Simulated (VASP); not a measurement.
# AlOs (Pm-3m) in VASP: a series of runs, part 2 of 2

VASP 6.6.1.

## 4. Single point, BLYP

INCAR

```
AGGAC = 1.0 ; AGGAX = 1.0
ALDAC = 0.0 ; ALDAX = 1.0
ALGO = Normal ; EDIFF = 1E-6
ENCUT = 600 ; GGA = B5
GGA_COMPAT = False ; ISIF = 2
ISMEAR = -1 ; LASPH = True
LCHARG = True ; LELF = True
LREAL = False ; LVHAR = True
LWAVE = False ; NBANDS = 12
NELM = 120 ; PREC = Accurate
SIGMA = 0.01
```

KPOINTS

```
Automatic mesh
0
Gamma
  5 5 5
  0.5 0.5 0.5
```

POSCAR

```
AlOs
1.0
    2.9979120000      0.0000000000      0.0000000000
    0.0000000000      2.9979120000      0.0000000000
    0.0000000000      0.0000000000      2.9979120000
Al Os
1 1
Direct
    0.0000000000      0.0000000000      0.0000000000
    0.5000000000      0.5000000000      0.5000000000
```

Potentials or basis: VASP PAW PBE potentials, release 64 (Al, Os).

Launch:

```sh
cat potpaw_PBE.64/Al/POTCAR potpaw_PBE.64/Os/POTCAR > POTCAR
mpirun -np 1 vasp_std > vasp.out
```

OUTCAR:

```text
EDIFF = 1E-6
   ENCUT = 600
   GGA = B5
   ISIF = 2
   ISMEAR = -1
   LASPH = True
   LREAL = False
   NELM = 120
   PREC = Accurate

 ion  position               nearest neighbor table
   1  0.000  0.000  0.000-   2 2.60   2 2.60   2 2.60   2 2.60   2 2.60   2 2.60   2 2.60   2 2.60

   2  0.500  0.500  0.500-   1 2.60   1 2.60   1 2.60   1 2.60   1 2.60   1 2.60   1 2.60   1 2.60

  LATTYP: Found a simple cubic cell.
 ALAT       =     2.9979120000

  Lattice vectors:

 A1 = (   2.9979120000,   0.0000000000,   0.0000000000)
 A2 = (   0.0000000000,   2.9979120000,   0.0000000000)
 A3 = (   0.0000000000,   0.0000000000,   2.9979120000)

Analysis of symmetry for initial positions (statically):
=====================================================================
 Subroutine PRICEL returns:
 Original cell was already a primitive cell.

 Routine SETGRP: Setting up the symmetry group for a
 simple cubic supercell.

 Subroutine GETGRP returns: Found 48 space group operations
 (whereof 48 operations were pure point group operations)
 out of a pool of 48 trial point group operations.

The static configuration has the point symmetry O_h .

Analysis of symmetry for dynamics (positions and initial velocities):
=====================================================================
 Subroutine PRICEL returns:
 Original cell was already a primitive cell.

 Routine SETGRP: Setting up the symmetry group for a
 simple cubic supercell.

 Subroutine GETGRP returns: Found 48 space group operations
 (whereof 48 operations were pure point group operations)
 out of a pool of 48 trial point group operations.

The dynamic configuration has the point symmetry O_h .

 Subroutine INISYM returns: Found 48 space group operations
 (whereof 48 operations are pure point group operations),
 and found     1 'primitive' translations

----------------------------------------------------------------------------------------

                                     Primitive cell

  volume of cell :      26.9437

  direct lattice vectors                    reciprocal lattice vectors
     2.997912000  0.000000000  0.000000000     0.333565495  0.000000000  0.000000000
     0.000000000  2.997912000  0.000000000     0.000000000  0.333565495  0.000000000
     0.000000000  0.000000000  2.997912000     0.000000000  0.000000000  0.333565495

  length of vectors
     2.997912000  2.997912000  2.997912000     0.333565495  0.333565495  0.333565495

  position of ions in fractional coordinates (direct lattice)
     0.000000000  0.000000000  0.000000000
     0.500000000  0.500000000  0.500000000

  ion indices of the primitive-cell ions
   primitive index   ion index
                 1           1
                 2           2

----------------------------------------------------------------------------------------

 KPOINTS: Automatic mesh

Automatic generation of k-mesh.
 Grid dimensions read from file:
 generate k-points for:    5    5    5

 Generating k-lattice:

[... 22 lines left out ...]
  0.500000  0.300000  0.100000     24.000000
  0.500000  0.500000  0.100000      6.000000
  0.300000  0.300000  0.300000      8.000000
  0.500000  0.300000  0.300000     12.000000
  0.500000  0.500000  0.300000      6.000000
  0.500000  0.500000  0.500000      1.000000
   k-points           NKPTS =     10   k-points in BZ     NKDIM =     10   number of bands    NBANDS=     12
   number of dos      NEDOS =    301   number of ions     NIONS =      2
   total plane-waves  NPLWV =  13824
   dimension x,y,z NGX =    24 NGY =   24 NGZ =   24
   dimension x,y,z NGXF=    48 NGYF=   48 NGZF=   48
   ions per type =               1   1
   NGX,Y,Z   is equivalent  to a cutoff of  13.31, 13.31, 13.31 a.u.
   NGXF,Y,Z  is equivalent  to a cutoff of  26.62, 26.62, 26.62 a.u.
 SYSTEM =  unknown system
   PREC   = accura    normal or accurate (medium, high low for compatibility)
   ISTART =      0    job   : 0-new  1-cont  2-samecut
   ICHARG =      2    charge: 1-file 2-atom 10-const
   ISPIN  =      1    spin polarized calculation?
   LNONCOLLINEAR =      F non collinear calculations
   LSORBIT =      F    spin-orbit coupling
   LASPH  =      T    aspherical Exc in radial PAW
   ENCUT  =  600.0 eV  44.10 Ry    6.64 a.u.   5.99  5.99  5.99*2*pi/ulx,y,z
   NELM   =    120;   NELMIN=  2; NELMDL= -5     # of ELM steps
   EDIFF  = 0.1E-05   stopping-criterion for ELM
   LREAL  =      F    real-space projection
   EDIFFG = 0.1E-04   stopping-criterion for IOM
   NSW    =      0    number of steps for IOM
   IBRION =     -1    ionic relax: 0-MD 1-quasi-New 2-CG
   NFREE  =      0    steps in history (QN), initial steepest desc. (CG)
   ISIF   =      2    stress and relaxation
   ISYM   =      2    0-nonsym 1-usesym 2-fastsym
   POTIM  = 0.5000    time-step for ionic-motion
   TEBEG  =    0.0;   TEEND  =   0.0 temperature during run
   PSTRESS=    0.0 pullay stress
   NELECT =      11.0000    total number of electrons
   NUPDOWN=      -1.0000    fix difference up-down
   EMIN   =  10.00;   EMAX   =-10.00  energy-range for DOS
   EFERMI =   0.00;   METHOD = LEGACY
   ISMEAR =    -1;   SIGMA  =   0.01  broadening in eV -4-tet -1-fermi 0-gaus
   EFERMI_NEDOS =   21; number of points for ismear=-14 and -15
   IALGO  =     38    algorithm
   IMIX   =      4    mixing-type and parameters
     AMIX     =   0.40;   BMIX     =  1.00
     AMIX_MAG =   1.60;   BMIX_MAG =  1.00
  volume/ion in A,a.u.               =      13.47        90.91
  Fermi-wavevector in a.u.,A,eV,Ry     =   1.214470  2.295016 20.067746  1.474938
  Thomas-Fermi vector in A             =   2.349889
   LORBIT       =      0    0 simple, 1 ext, 2 COOP (PROOUT), +10 PAW based schemes
   GGA     = B5    functional components
   LHFCALC =     F    Hartree Fock is set to
   AEXX    =    0.0000 exact exchange contribution
   IVDW    =     0    specifies the selected vdW correction
   LEPSILON=     F    determine dielectric tensor
   LRPA    =     F    only Hartree local field effects (RPA)
 non-spin polarized calculation
  energy-cutoff  :      600.00
  volume of cell :       26.94
 maximum number of plane-waves:       912
 NGX is ok and might be reduce to    24
   NGX = 11   NGY = 11   NGZ = 11

 number of electron      11.0000001 magnetization

 Free energy of the ion-electron system (eV)
  ---------------------------------------------------
  ext. energy  EPLUGINS =         0.00000000
  ---------------------------------------------------
  free energy    TOTEN  =       -13.23722348 eV

  energy without entropy =      -13.23683458  energy(sigma->0) =      -13.23702903

 E-fermi :   9.5270     XC(G=0): -12.0062

 val. band max:        9.3841604115   @ k =   0.1000   0.1000   0.1000
 cond. band min:       9.5655201638   @ k =   0.3000   0.1000   0.1000
 fundamental gap:      0.1813597523
 Fermi energy:         9.5270189221

 k-point     1 :       0.1000    0.1000    0.1000
  band No.  band energies     occupation
      1      -0.6268      2.00000
      2       5.6755      2.00000
      3       5.6755      2.00000
      4       9.1167      2.00000
      5       9.3842      2.00000
      6       9.3842      2.00000
      7      15.2380      0.00000
      8      15.2380      0.00000
      9      15.2613      0.00000
     10      21.5450      0.00000
     11      21.5450      0.00000
     12      24.6309      0.00000
[... 121 lines left out ...]
 k-point    10 :       0.5000    0.5000    0.5000
  band No.  band energies     occupation
      1       4.3530      2.00000
      2       4.3530      2.00000
      3       4.3530      2.00000
      4      11.7281      0.00000
      5      11.8445      0.00000
      6      11.8445      0.00000
      7      13.2676      0.00000
      8      13.2676      0.00000
      9      13.2676      0.00000
     10      18.1790      0.00000
     11      19.4521      0.00000
     12      19.4521      0.00000

------------------------ aborting loop because EDIFF is reached ----------------------------------------

  FORCE on cell =-STRESS in cart. coord.  units (eV):
  Direction    XX          YY          ZZ          XY          YZ          ZX
  --------------------------------------------------------------------------------------
  -------------------------------------------------------------------------------------
  Total        2.3912980      2.3912980      2.3912980     -0.0000000      0.0000000     -0.0000000
  in kB      142.1960882    142.1960882    142.1960882     -0.0000000      0.0000000     -0.0000000
  external PRESSURE =     142.1960882 kB  Pullay stress =       0.0000000 kB

 VOLUME and BASIS-vectors are now :
 -----------------------------------------------------------------------------
  energy-cutoff  :      600.00
  volume of cell :       26.94
      direct lattice vectors                 reciprocal lattice vectors
     2.997912000  0.000000000  0.000000000     0.333565495  0.000000000  0.000000000
     0.000000000  2.997912000  0.000000000     0.000000000  0.333565495  0.000000000
     0.000000000  0.000000000  2.997912000     0.000000000  0.000000000  0.333565495

 POSITION                                       TOTAL-FORCE (eV/Angst)
 -----------------------------------------------------------------------------------
      0.00000      0.00000      0.00000         0.000000      0.000000      0.000000
      1.49896      1.49896      1.49896         0.000000      0.000000      0.000000
 -----------------------------------------------------------------------------------
    total drift:                                0.000000     -0.000000     -0.000000

  FREE ENERGIE OF THE ION-ELECTRON SYSTEM (eV)
  ---------------------------------------------------
  free  energy   TOTEN  =       -13.2372234753 eV

  energy  without entropy=      -13.2368345821  energy(sigma->0) =      -13.23702903
```

OSZICAR:

```text
N       E                     dE             d eps       ncg     rms          rms(c)
DAV:   1     0.460284022093E+02    0.46028E+02   -0.48653E+03   240   0.852E+02
DAV:   2    -0.114245929246E+02   -0.57453E+02   -0.52772E+02   260   0.211E+02
DAV:   3    -0.139225086451E+02   -0.24979E+01   -0.24751E+01   296   0.387E+01
DAV:   4    -0.139474940602E+02   -0.24985E-01   -0.24976E-01   272   0.450E+00
DAV:   5    -0.139480396890E+02   -0.54563E-03   -0.54559E-03   292   0.652E-01    0.156E+01
DAV:   6    -0.133015502986E+02    0.64649E+00   -0.18492E+00   328   0.106E+01    0.453E+00
DAV:   7    -0.132534092727E+02    0.48141E-01   -0.67424E-02   260   0.202E+00    0.229E+00
DAV:   8    -0.132371872622E+02    0.16222E-01   -0.13128E-02   256   0.886E-01    0.152E-01
DAV:   9    -0.132371947177E+02   -0.74555E-05   -0.21873E-04   280   0.140E-01    0.826E-02
DAV:  10    -0.132372225376E+02   -0.27820E-04   -0.64230E-05   264   0.807E-02    0.178E-02
DAV:  11    -0.132372234753E+02   -0.93773E-06   -0.10719E-06   228   0.993E-03
   1 F= -.13237223E+02 E0= -.13237029E+02  d E =-.388893E-03
```

stdout:

```text
POSCAR found type information on POSCAR AlOs
 POSCAR found :  2 types and       2 ions
 scaLAPACK will be used
 -----------------------------------------------------------------------------
|                                                                             |
|                                                                             |
|     You enforced a specific xc type in the INCAR file but a different       |
|     I HOPE YOU KNOW WHAT YOU ARE DOING!                                     |
|                                                                             |
 -----------------------------------------------------------------------------

 LDA part: xc-table for (Slater(with rela. corr.)+VWN5), standard interpolation
 POSCAR, INCAR and KPOINTS ok, starting setup
 FFT: planning ... GRIDC
 FFT: planning ... GRID_SOFT
 FFT: planning ... GRID
 WAVECAR not read
 entering main loop
```

It took 4.9 s on 1 thread of Intel Xeon 6975P-C (Granite Rapids), shared host; peak memory 0.14 GiB.

What came out:

- Free energy: -13.2372 eV
- Pressure: 14.2 GPa
- Band gap on the k mesh: zero (an odd number of electrons rules out a gap without spin polarisation)

Levels at points of the mesh, in eV from the Fermi level:
| k point | band 2 | band 3 | band 4 | band 5 | band 6 | band 7 | band 8 | band 9 |
| --- | --- | --- | --- | --- | --- | --- | --- | --- |
| (0.50, 0.50, 0.50) | -5.17 | -5.17 | 2.20 | 2.32 | 2.32 | 3.74 | 3.74 | 3.74 |

Caveat: the k points lie up to 0.42 Å⁻¹ apart, too coarse for converged energies and pressures of a metal; the PAW data sets were made with another functional, which shifts forces and pressure a little; spin-orbit coupling is left out, which moves the levels of the heavy elements.

## 5. Overview

| level | potentials or basis | gap on the mesh (eV) | pressure (GPa) |
| --- | --- | --- | --- |
| LDA | VASP PAW LDA potentials, release 64 (Al, Os) | none | -5.9 |
| PBEsol | VASP PAW PBE potentials, release 64 (Al, Os) | none | -1.2 |
| BLYP | VASP PAW PBE potentials, release 64 (Al, Os) | none | 14.2 |

Alike in all rows: task single point; no spin polarisation; cell as given; k mesh 5 × 5 × 5, shifted; cutoff (eV) 600; smearing fermi-dirac 0.01 eV.

Caveats: all runs use coarse meshes; spin-orbit coupling is left out, which moves the levels of the heavy elements; the PAW data sets were made with another functional, which shifts forces and pressure a little (at least some runs).

Absolute energies hang on the potentials; compare differences alone.
